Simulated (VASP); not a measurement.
# Cr2B (I4/mcm) in VASP: a series of runs, part 2 of 3

VASP 6.6.1. The steps go on from the part before.

## (3) Relaxation of cell and atoms, PBEsol, target pressure 25 GPa, at which the enthalpy is minimised

This run uses another cell than the first one, of 8.50 Å³/atom.

INCAR

```
SYSTEM = Cr2B
PREC     = Accurate       ! precision mode
ENCUT    = 500            ! plane-wave cutoff, eV
EDIFF    = 1E-7           ! SCF threshold, eV
ISMEAR   = 0              ! smearing method
SIGMA    = 0.1            ! smearing width, eV
LREAL    = .FALSE.        ! projectors in reciprocal space
LASPH    = .TRUE.         ! aspherical terms in the spheres
NELM     = 120            ! most SCF steps
ALGO     = Normal         ! electronic algorithm
ISIF     = 3              ! what is computed and relaxed
LWAVE    = .FALSE.        ! write WAVECAR
LCHARG   = .FALSE.        ! write CHGCAR
GGA      = PS             ! functional
IBRION   = 2              ! ionic algorithm
NSW      = 70             ! ionic steps
EDIFFG   = -0.008         ! ionic threshold
PSTRESS  = 250.0        
GGA_COMPAT= .FALSE.      
NELMIN   = 4
```

KPOINTS

```
Automatic mesh
0
G
  12 12 12
  0 0 0
```

POSCAR

```
Cr2B
1.0
   -2.4838678912      2.4838678912      2.0677987971
    2.4838678912     -2.4838678912      2.0677987971
    2.4838678912      2.4838678912     -2.0677987971
Cr B
4 2
Direct
    0.6648391359      0.1648391359      0.8296782718
    0.1648391359      0.3351608641      0.5000000000
    0.3351608641      0.8351608641      0.1703217282
    0.8351608641      0.6648391359      0.5000000000
    0.2500000000      0.2500000000      0.0000000000
    0.7500000000      0.7500000000      0.0000000000
```

Potentials or basis: VASP PAW PBE potentials, release 64 (Cr_pv, B).

Started as:

```console
> cat potpaw_PBE.64/Cr_pv/POTCAR potpaw_PBE.64/B/POTCAR > POTCAR
> mpirun -np 1 vasp_std > vasp.out
```

OUTCAR:

```text
SYSTEM = Cr2B
   PREC = Accurate
   ENCUT = 500
   EDIFF = 1E-7
   ISMEAR = 0
   LREAL = .FALSE.
   LASPH = .TRUE.
   NELM = 120
   ISIF = 3
   GGA = PS
   IBRION = 2
   NSW = 70
   EDIFFG = -0.008
   PSTRESS = 250.0
   NELMIN = 4

 ion  position               nearest neighbor table
   1  0.665  0.165  0.830-   5 2.12   6 2.12   5 2.12   6 2.12   3 2.32   3 2.39   3 2.39   4 2.62
                             2 2.62   2 2.62   4 2.62   4 2.64   2 2.64   2 2.64   4 2.64
   2  0.165  0.335  0.500-   6 2.12   5 2.12   5 2.12   6 2.12   4 2.32   4 2.39   4 2.39   1 2.62
                             3 2.62   3 2.62   1 2.62   1 2.64   3 2.64   1 2.64   3 2.64
   3  0.335  0.835  0.170-   5 2.12   6 2.12   5 2.12   6 2.12   1 2.32   1 2.39   1 2.39   4 2.62
                             2 2.62   4 2.62   2 2.62   4 2.64   2 2.64   4 2.64   2 2.64
   4  0.835  0.665  0.500-   5 2.12   6 2.12   6 2.12   5 2.12   2 2.32   2 2.39   2 2.39   3 2.62
                             1 2.62   1 2.62   3 2.62   3 2.64   1 2.64   1 2.64   3 2.64
   5  0.250  0.250  0.000-   6 2.07   6 2.07   1 2.12   3 2.12   2 2.12   4 2.12   2 2.12   4 2.12
                             3 2.12   1 2.12
   6  0.750  0.750  0.000-   5 2.07   5 2.07   1 2.12   3 2.12   4 2.12   4 2.12   2 2.12   2 2.12
                             1 2.12   3 2.12

  LATTYP: Found a body centered tetragonal cell.
 ALAT       =     4.9677357824
 C/A-ratio  =     0.8324914559

  Lattice vectors:

 A1 = (  -2.4838678912,   2.4838678912,   2.0677987971)
 A2 = (   2.4838678912,  -2.4838678912,   2.0677987971)
 A3 = (   2.4838678912,   2.4838678912,  -2.0677987971)

Analysis of symmetry for initial positions (statically):
=====================================================================
 Subroutine PRICEL returns:
 Original cell was already a primitive cell.

 Routine SETGRP: Setting up the symmetry group for a
 body centered tetragonal supercell.

 Subroutine GETGRP returns: Found 16 space group operations
 (whereof  8 operations were pure point group operations)
 out of a pool of 16 trial point group operations.

The static configuration has the point symmetry C_4h.
 The point group associated with its full space group is D_4h.

Analysis of symmetry for dynamics (positions and initial velocities):
=====================================================================
 Subroutine PRICEL returns:
 Original cell was already a primitive cell.

 Routine SETGRP: Setting up the symmetry group for a
 body centered tetragonal supercell.

 Subroutine GETGRP returns: Found 16 space group operations
 (whereof  8 operations were pure point group operations)
 out of a pool of 16 trial point group operations.

The dynamic configuration has the point symmetry C_4h.
 The point group associated with its full space group is D_4h.

 Subroutine INISYM returns: Found 16 space group operations
 (whereof  8 operations are pure point group operations),
 and found     1 'primitive' translations

----------------------------------------------------------------------------------------

                                     Primitive cell

  volume of cell :      51.0300

  direct lattice vectors                    reciprocal lattice vectors
    -2.483867891  2.483867891  2.067798797     0.000000000  0.201298951  0.241803023
     2.483867891 -2.483867891  2.067798797     0.201298951  0.000000000  0.241803023
     2.483867891  2.483867891 -2.067798797     0.201298951  0.201298951  0.000000000

  length of vectors
[... 74 lines left out ...]
   total plane-waves  NPLWV =  27000
   dimension x,y,z NGX =    30 NGY =   30 NGZ =   30
   dimension x,y,z NGXF=    60 NGYF=   60 NGZF=   60
   ions per type =               4   2
   NGX,Y,Z   is equivalent  to a cutoff of  12.24, 12.24, 12.24 a.u.
   NGXF,Y,Z  is equivalent  to a cutoff of  24.47, 24.47, 24.47 a.u.
 SYSTEM =  Cr2B
   PREC   = accura    normal or accurate (medium, high low for compatibility)
   ISTART =      0    job   : 0-new  1-cont  2-samecut
   ICHARG =      2    charge: 1-file 2-atom 10-const
   ISPIN  =      1    spin polarized calculation?
   LNONCOLLINEAR =      F non collinear calculations
   LSORBIT =      F    spin-orbit coupling
   LASPH  =      T    aspherical Exc in radial PAW
   ENCUT  =  500.0 eV  36.75 Ry    6.06 a.u.   7.43  7.43  7.43*2*pi/ulx,y,z
   NELM   =    120;   NELMIN=  4; NELMDL= -5     # of ELM steps
   EDIFF  = 0.1E-06   stopping-criterion for ELM
   LREAL  =      F    real-space projection
   EDIFFG = -.8E-02   stopping-criterion for IOM
   NSW    =     70    number of steps for IOM
   IBRION =      2    ionic relax: 0-MD 1-quasi-New 2-CG
   NFREE  =      1    steps in history (QN), initial steepest desc. (CG)
   ISIF   =      3    stress and relaxation
   ISYM   =      2    0-nonsym 1-usesym 2-fastsym
   POTIM  = 0.5000    time-step for ionic-motion
   TEBEG  =    0.0;   TEEND  =   0.0 temperature during run
   PSTRESS=  250.0 pullay stress
   NELECT =      54.0000    total number of electrons
   NUPDOWN=      -1.0000    fix difference up-down
   EMIN   =  10.00;   EMAX   =-10.00  energy-range for DOS
   EFERMI =   0.00;   METHOD = LEGACY
   ISMEAR =     0;   SIGMA  =   0.10  broadening in eV -4-tet -1-fermi 0-gaus
   EFERMI_NEDOS =   21; number of points for ismear=-14 and -15
   IALGO  =     38    algorithm
   IMIX   =      4    mixing-type and parameters
     AMIX     =   0.40;   BMIX     =  1.00
     AMIX_MAG =   1.60;   BMIX_MAG =  1.00
  volume/ion in A,a.u.               =       8.50        57.39
  Fermi-wavevector in a.u.,A,eV,Ry     =   1.668262  3.152559 37.866362  2.783099
  Thomas-Fermi vector in A             =   2.754140
   LORBIT       =      0    0 simple, 1 ext, 2 COOP (PROOUT), +10 PAW based schemes
   GGA     = PS    functional components
   LHFCALC =     F    Hartree Fock is set to
   AEXX    =    0.0000 exact exchange contribution
   IVDW    =     0    specifies the selected vdW correction
   LEPSILON=     F    determine dielectric tensor
   LRPA    =     F    only Hartree local field effects (RPA)
 conjugate gradient relaxation of ions
 non-spin polarized calculation
 Gauss-broadening in eV      SIGMA  =   0.10
  energy-cutoff  :      500.00
  volume of cell :       51.03
 maximum number of plane-waves:      1314
 NGX is ok and might be reduce to    30
   NGX = 15   NGY = 15   NGZ = 15

--------------------------------------- Ionic step        1  -------------------------------------------

 number of electron      54.0000002 magnetization

 Free energy of the ion-electron system (eV)
  ---------------------------------------------------
  ext. energy  EPLUGINS =         0.00000000
  ---------------------------------------------------
  free energy    TOTEN  =       -57.30468794 eV

  energy without entropy =      -57.28090191  energy(sigma->0) =      -57.29279492

------------------------ aborting loop because EDIFF is reached ----------------------------------------

  FORCE on cell =-STRESS in cart. coord.  units (eV):
  Direction    XX          YY          ZZ          XY          YZ          ZX
  --------------------------------------------------------------------------------------
  -------------------------------------------------------------------------------------
  Total        8.0683359      8.0683359      8.0307589      0.0000000     -0.0000000     -0.0000000
  in kB      253.3198925    253.3198925    252.1400959      0.0000000     -0.0000000     -0.0000000
  external PRESSURE =       2.9266269 kB  Pullay stress =     250.0000000 kB
[... 155 lines left out ...]
--------------------------------------- Ionic step        5  -------------------------------------------

 number of electron      54.0000000 magnetization

 Free energy of the ion-electron system (eV)
  ---------------------------------------------------
  ext. energy  EPLUGINS =         0.00000000
  ---------------------------------------------------
  free energy    TOTEN  =       -57.30914051 eV

  energy without entropy =      -57.28564093  energy(sigma->0) =      -57.29739072

 E-fermi :  12.0368     XC(G=0): -14.3939

 val. band max:       12.0362267605   @ k =  -0.4167   0.4167   0.0833
 cond. band min:      12.0372912899   @ k =  -0.4167   0.5000   0.4167
 fundamental gap:      0.0010645294
 Fermi energy:        12.0367731153

 k-point     1 :       0.0000    0.0000    0.0000
  band No.  band energies     occupation
      1     -31.1798      2.00000
      2     -31.0937      2.00000
      3     -31.0937      2.00000
      4     -31.0736      2.00000
      5     -31.0736      2.00000
      6     -31.0162      2.00000
[... 829 lines left out ...]
     31      13.5233      0.00000
     32      13.8207      0.00000

 [... further k-points ...]

------------------------ aborting loop because EDIFF is reached ----------------------------------------

  FORCE on cell =-STRESS in cart. coord.  units (eV):
  Direction    XX          YY          ZZ          XY          YZ          ZX
  --------------------------------------------------------------------------------------
  -------------------------------------------------------------------------------------
  Total        7.9659420      7.9659420      7.9691315      0.0000000      0.0000000      0.0000000
  in kB      249.9855734    249.9855734    250.0856662      0.0000000      0.0000000      0.0000000
  external PRESSURE =       0.0189377 kB  Pullay stress =     250.0000000 kB
[... 25 lines left out ...]
  energy  without entropy=      -57.2856409343  energy(sigma->0) =      -57.29739072

  enthalpy is  TOTEN    =       -49.3427388009 eV   P V=        7.9664017130

 reached required accuracy - stopping structural energy minimisation
```

Wall time 10 min (1 thread of Intel Xeon 6975P-C (Granite Rapids), shared host); peak memory 0.32 GiB.

Results:

```yaml
Free_energy: -57.3091 eV
Relaxed_volume: 8.51 Å³/atom
Relaxed_cell: a = 4.077 Å, b = 4.077 Å, c = 4.077 Å, α = 104.91°, β = 104.91°, γ = 119.05°
Space_group_after_relaxing_to_0.1_Å: I4/mcm (No. 140)
Energy_change_on_relaxing_the_run_minimises_the_enthalpy: -0.7 meV/atom
Ionic_steps: 5
Pressure_after_relaxing: 25.0 GPa
Band_gap_on_the_k_mesh: zero (bands 27 and 28 overlap by 0.68 eV)
```

Step by step:
```tsv
step	energy change (eV)	largest force (eV/Å)	pressure (GPa)	volume (Å³)
1	0.0000	0.0814	25.29	51.03
2	-0.0184	0.0054	24.26	51.14
3	-0.0132	0.0200	24.56	51.11
4	0.0060	0.0230	25.51	50.99
5	-0.0045	0.0004	25.00	51.05
```

Final structure:
```
Cr B
1.0
    -2.48450    2.48450    2.06774
     2.48450   -2.48450    2.06774
     2.48450    2.48450   -2.06774
Cr B
4 2
Direct
  0.66430 0.16430 0.82859
  0.16430 0.33570 0.50000
  0.33570 0.83570 0.17141
  0.83570 0.66430 0.50000
  0.25000 0.25000 0.00000
  0.75000 0.75000 0.00000
```

Caveat: the cell is relaxed towards a set pressure, so the run minimises the enthalpy, not the energy; the PAW data sets were made with another functional, which shifts forces and pressure a little; the run has no spin polarisation.

(Continued in part 3 of 3.)
